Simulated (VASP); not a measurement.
# Ta2O5 (Pmmm) in VASP: single point with r2SCAN

Aim: the single point of Ta2O5 with r2SCAN.

All numbers are computed with VASP 6.6.1; they aren't measurements. Logs are shortened: lines on timing, memory, paths and dates and some standing lists are left out, and cuts for length are marked.

## 1. The cell of the first run

It takes space group Pmmm (No. 47, orthorhombic). Conventional cell: a = 3.666 Å, b = 3.857 Å, c = 6.456 Å, α = 90.00°, β = 90.00°, γ = 90.00°. Ta (site symmetry mmm) has 6 O at 1.93 to 2.17 Å within 2.6 Å. Within 2.4 Å of Ta (site symmetry mmm) lie 6 O at 1.83 to 2.07 Å. O (site symmetry mmm) has 2 Ta at 1.93 Å within 2.6 Å. Within 3.0 Å of O (site symmetry mm2) lie 3 Ta at 2.07 to 2.17 Å and 9 O at 2.32 to 2.90 Å. Within 2.7 Å of O (site symmetry mmm) lie 2 Ta at 1.93 Å and 4 O at 2.66 Å. Within 2.4 Å of O (site symmetry mmm) lie 2 Ta at 1.83 Å.

## 2. Single point, r2SCAN

Input file POSCAR:

```
Ta2O5
1.0
    3.6656528721      0.0000000000      0.0000000000
    0.0000000000      3.8573466781      0.0000000000
    0.0000000000      0.0000000000      6.4561877307
Ta O
2 5
Direct
    0.5000000000      0.0000000000      0.5000000000
    0.0000000000      0.0000000000      0.0000000000
    0.5000000000      0.5000000000      0.5000000000
    0.0000000000      0.0000000000      0.6796671575
    0.0000000000      0.5000000000      0.0000000000
    0.5000000000      0.0000000000      0.0000000000
    0.0000000000      0.0000000000      0.3203328425
```

Input file INCAR.step1:

```
SYSTEM = Ta2O5
PREC = Accurate
ENCUT = 520
ISMEAR = 0
SIGMA = 0.05
LREAL = .FALSE.
LASPH = .TRUE.
NELM = 80
NBANDS = 35
GGA = PE
ALGO = Normal
EDIFF = 1E-4
LWAVE = .TRUE.
LCHARG = .FALSE.
```

Input file INCAR.step2:

```
SYSTEM = Ta2O5
PREC = Accurate
ENCUT = 520
EDIFF = 1E-6
ISMEAR = 0
SIGMA = 0.05
LREAL = .FALSE.
LASPH = .TRUE.
NELM = 80
ALGO = Normal
ISIF = 2
LWAVE = .FALSE.
LCHARG = .TRUE.
METAGGA = R2SCAN
LMIXTAU = .TRUE.
LELF = .TRUE.
LVHAR = .TRUE.
NBANDS = 35
ISTART = 1
```

Input file KPOINTS:

```
regular mesh
0
G
  8 8 4
  0 0 0
```

Potentials or basis: VASP PAW PBE potentials, release 64 (Ta_pv, O).

The run is started by

```bash
$ cat potpaw_PBE.64/Ta_pv/POTCAR potpaw_PBE.64/O/POTCAR > POTCAR
$ cp INCAR.step1 INCAR
$ mpirun -np 1 vasp_std > vasp.out
$ cp INCAR.step2 INCAR
$ mpirun -np 1 vasp_std > vasp.out
```

OUTCAR:

```text
SYSTEM = Ta2O5
   PREC = Accurate
   ENCUT = 520
   EDIFF = 1E-6
   ISMEAR = 0
   LREAL = .FALSE.
   LASPH = .TRUE.
   NELM = 80
   ISIF = 2
   METAGGA = R2SCAN
   ISTART = 1

 ion  position               nearest neighbor table
   1  0.500  0.000  0.500-   3 1.93   3 1.93   7 2.17   4 2.17   4 2.17   7 2.17
   2  0.000  0.000  0.000-   6 1.83   6 1.83   5 1.93   5 1.93   4 2.07   7 2.07
   3  0.500  0.500  0.500-   1 1.93   1 1.93
   4  0.000  0.000  0.680-   2 2.07   1 2.17   1 2.17
   5  0.000  0.500  0.000-   2 1.93   2 1.93
   6  0.500  0.000  0.000-   2 1.83   2 1.83
   7  0.000  0.000  0.320-   2 2.07   1 2.17   1 2.17

  LATTYP: Found a simple orthorhombic cell.
 ALAT       =     3.6656528721
 B/A-ratio  =     1.0522945878
 C/A-ratio  =     1.7612654433

  Lattice vectors:

 A1 = (   3.6656528721,   0.0000000000,   0.0000000000)
 A2 = (   0.0000000000,   3.8573466781,   0.0000000000)
 A3 = (   0.0000000000,   0.0000000000,   6.4561877307)

Analysis of symmetry for initial positions (statically):
=====================================================================
 Subroutine PRICEL returns:
 Original cell was already a primitive cell.

 Routine SETGRP: Setting up the symmetry group for a
 simple orthorhombic supercell.

 Subroutine GETGRP returns: Found  8 space group operations
 (whereof  8 operations were pure point group operations)
 out of a pool of  8 trial point group operations.

The static configuration has the point symmetry D_2h.

Analysis of symmetry for dynamics (positions and initial velocities):
=====================================================================
 Subroutine PRICEL returns:
 Original cell was already a primitive cell.

 Routine SETGRP: Setting up the symmetry group for a
 simple orthorhombic supercell.

 Subroutine GETGRP returns: Found  8 space group operations
 (whereof  8 operations were pure point group operations)
 out of a pool of  8 trial point group operations.

The dynamic configuration has the point symmetry D_2h.

 Subroutine INISYM returns: Found  8 space group operations
 (whereof  8 operations are pure point group operations),
 and found     1 'primitive' translations

----------------------------------------------------------------------------------------

                                     Primitive cell
[... 98 lines left out ...]
   LASPH  =      T    aspherical Exc in radial PAW
   ENCUT  =  520.0 eV  38.22 Ry    6.18 a.u.   6.82  7.17 12.00*2*pi/ulx,y,z
   NELM   =     80;   NELMIN=  2; NELMDL=  0     # of ELM steps
   EDIFF  = 0.1E-05   stopping-criterion for ELM
   LREAL  =      F    real-space projection
   EDIFFG = 0.1E-04   stopping-criterion for IOM
   NSW    =      0    number of steps for IOM
   IBRION =     -1    ionic relax: 0-MD 1-quasi-New 2-CG
   NFREE  =      0    steps in history (QN), initial steepest desc. (CG)
   ISIF   =      2    stress and relaxation
   ISYM   =      2    0-nonsym 1-usesym 2-fastsym
   POTIM  = 0.5000    time-step for ionic-motion
   TEBEG  =    0.0;   TEEND  =   0.0 temperature during run
   PSTRESS=    0.0 pullay stress
   NELECT =      52.0000    total number of electrons
   NUPDOWN=      -1.0000    fix difference up-down
   EMIN   =  10.00;   EMAX   =-10.00  energy-range for DOS
   EFERMI =   0.00;   METHOD = LEGACY
   ISMEAR =     0;   SIGMA  =   0.05  broadening in eV -4-tet -1-fermi 0-gaus
   EFERMI_NEDOS =   21; number of points for ismear=-14 and -15
   IALGO  =     38    algorithm
   IMIX   =      4    mixing-type and parameters
     AMIX     =   0.40;   BMIX     =  1.00
     AMIX_MAG =   1.60;   BMIX_MAG =  1.00
  volume/ion in A,a.u.               =      13.04        88.01
  Fermi-wavevector in a.u.,A,eV,Ry     =   1.357075  2.564500 25.057209  1.841653
  Thomas-Fermi vector in A             =   2.484024
   LORBIT       =      0    0 simple, 1 ext, 2 COOP (PROOUT), +10 PAW based schemes
   METAGGA = R2SCAN    functional components
   LHFCALC =     F    Hartree Fock is set to
   AEXX    =    0.0000 exact exchange contribution
   IVDW    =     0    specifies the selected vdW correction
   LEPSILON=     F    determine dielectric tensor
   LRPA    =     F    only Hartree local field effects (RPA)
 non-spin polarized calculation
 Gauss-broadening in eV      SIGMA  =   0.05
  energy-cutoff  :      520.00
  volume of cell :       91.29
 maximum number of plane-waves:      2494
 NGX is ok and might be reduce to    28
   NGX = 13   NGY = 15   NGZ = 25

 number of electron      52.0000009 magnetization

 Free energy of the ion-electron system (eV)
  ---------------------------------------------------
  ext. energy  EPLUGINS =         0.00000000
  ---------------------------------------------------
  free energy    TOTEN  =      -146.26524843 eV

  energy without entropy =     -146.26524843  energy(sigma->0) =     -146.26524843

 E-fermi :   2.3709     XC(G=0): -11.1157

 val. band max:        2.0697269845   @ k =   0.5000   0.5000   0.5000
 cond. band min:       2.6701079846   @ k =   0.5000   0.0000   0.0000
 fundamental gap:      0.6003810002
 Fermi energy:         2.3709104829

 k-point     1 :       0.0000    0.0000    0.0000
  band No.  band energies     occupation
      1     -35.9535      2.00000
      2     -35.6475      2.00000
      3     -35.5161      2.00000
      4     -33.5846      2.00000
      5     -33.4540      2.00000
      6     -33.2201      2.00000
[... 901 lines left out ...]
     34      10.0123      0.00000
     35      11.0215      0.00000

 [... further k-points ...]
[... 5 lines left out ...]
  --------------------------------------------------------------------------------------
  -------------------------------------------------------------------------------------
  Total        0.9273410      0.8733435      0.3556249      0.0000000      0.0000000      0.0000000
  in kB       16.2754822     15.3277892      6.2414649      0.0000000      0.0000000      0.0000000
  external PRESSURE =      12.6149121 kB  Pullay stress =       0.0000000 kB

 VOLUME and BASIS-vectors are now :
 -----------------------------------------------------------------------------
  energy-cutoff  :      520.00
  volume of cell :       91.29
      direct lattice vectors                 reciprocal lattice vectors
     3.665652872  0.000000000  0.000000000     0.272802700  0.000000000  0.000000000
     0.000000000  3.857346678  0.000000000     0.000000000  0.259245560  0.000000000
     0.000000000  0.000000000  6.456187731     0.000000000  0.000000000  0.154890168

 POSITION                                       TOTAL-FORCE (eV/Angst)
 -----------------------------------------------------------------------------------
      1.83283      0.00000      3.22809         0.000000      0.000000     -0.000000
      0.00000      0.00000      0.00000         0.000000      0.000000     -0.000000
      1.83283      1.92867      3.22809         0.000000      0.000000     -0.000000
      0.00000      0.00000      4.38806        -0.000000      0.000000     -0.021745
      0.00000      1.92867      0.00000         0.000000      0.000000     -0.000000
      1.83283      0.00000      0.00000         0.000000      0.000000     -0.000000
      0.00000      0.00000      2.06813         0.000000      0.000000      0.021745
 -----------------------------------------------------------------------------------
    total drift:                                0.000000      0.000000      0.000000

  FREE ENERGIE OF THE ION-ELECTRON SYSTEM (eV)
  ---------------------------------------------------
  free  energy   TOTEN  =      -146.2652484317 eV

  energy  without entropy=     -146.2652484317  energy(sigma->0) =     -146.26524843
```

OSZICAR.step1:

```text
N       E                     dE             d eps       ncg     rms          rms(c)
DAV:   1     0.464157710324E+03    0.46416E+03   -0.29106E+04  5258   0.148E+03
DAV:   2    -0.502205461240E+02   -0.51438E+03   -0.49915E+03  6457   0.418E+02
DAV:   3    -0.819068594527E+02   -0.31686E+02   -0.31520E+02  6215   0.106E+02
DAV:   4    -0.822981860511E+02   -0.39133E+00   -0.39078E+00  6392   0.130E+01
DAV:   5    -0.823033867945E+02   -0.52007E-02   -0.51994E-02  6213   0.145E+00    0.490E+01
DAV:   6    -0.665733417495E+02    0.15730E+02   -0.67405E+01  6119   0.511E+01    0.181E+01
DAV:   7    -0.661994734940E+02    0.37387E+00   -0.41597E+00  6235   0.121E+01    0.121E+01
DAV:   8    -0.660798677938E+02    0.11961E+00   -0.67474E-01  6031   0.621E+00    0.201E+00
DAV:   9    -0.660479809143E+02    0.31887E-01   -0.85226E-02  5914   0.201E+00    0.676E-01
DAV:  10    -0.660448605566E+02    0.31204E-02   -0.14232E-02  6077   0.734E-01    0.322E-01
DAV:  11    -0.660452958732E+02   -0.43532E-03   -0.15977E-03  6136   0.267E-01    0.955E-02
DAV:  12    -0.660453374063E+02   -0.41533E-04   -0.16901E-04  4568   0.106E-01
   1 F= -.66045337E+02 E0= -.66045337E+02  d E =-.432624E-07
```

It took 4.9 min on 1 thread of Intel Xeon 6975P-C (Granite Rapids), shared host; peak memory 0.33 GiB.

Results:

```yaml
Free_energy: -146.2652 eV
Pressure: 1.3 GPa
Largest_force: 0.022 eV/Å
Band_gap_on_the_k_mesh: 0.60 eV (least direct gap 0.88 eV)
```

Forces in eV/Å, atoms in the order of the input:
```
Ta   0.000  0.000  0.000
Ta   0.000  0.000  0.000
O    0.000  0.000  0.000
O    0.000  0.000 -0.022
O    0.000  0.000  0.000
O    0.000  0.000  0.000
O    0.000  0.000  0.022
```

Stress tensor (GPa, compression positive):
```
1.63 0.00 0.00
0.00 1.53 0.00
0.00 0.00 0.62
```

Caveat: the PAW data sets were made with another functional, which shifts forces and pressure a little; spin-orbit coupling is left out, which moves the levels of the heavy elements. A k mesh can miss the band edges.
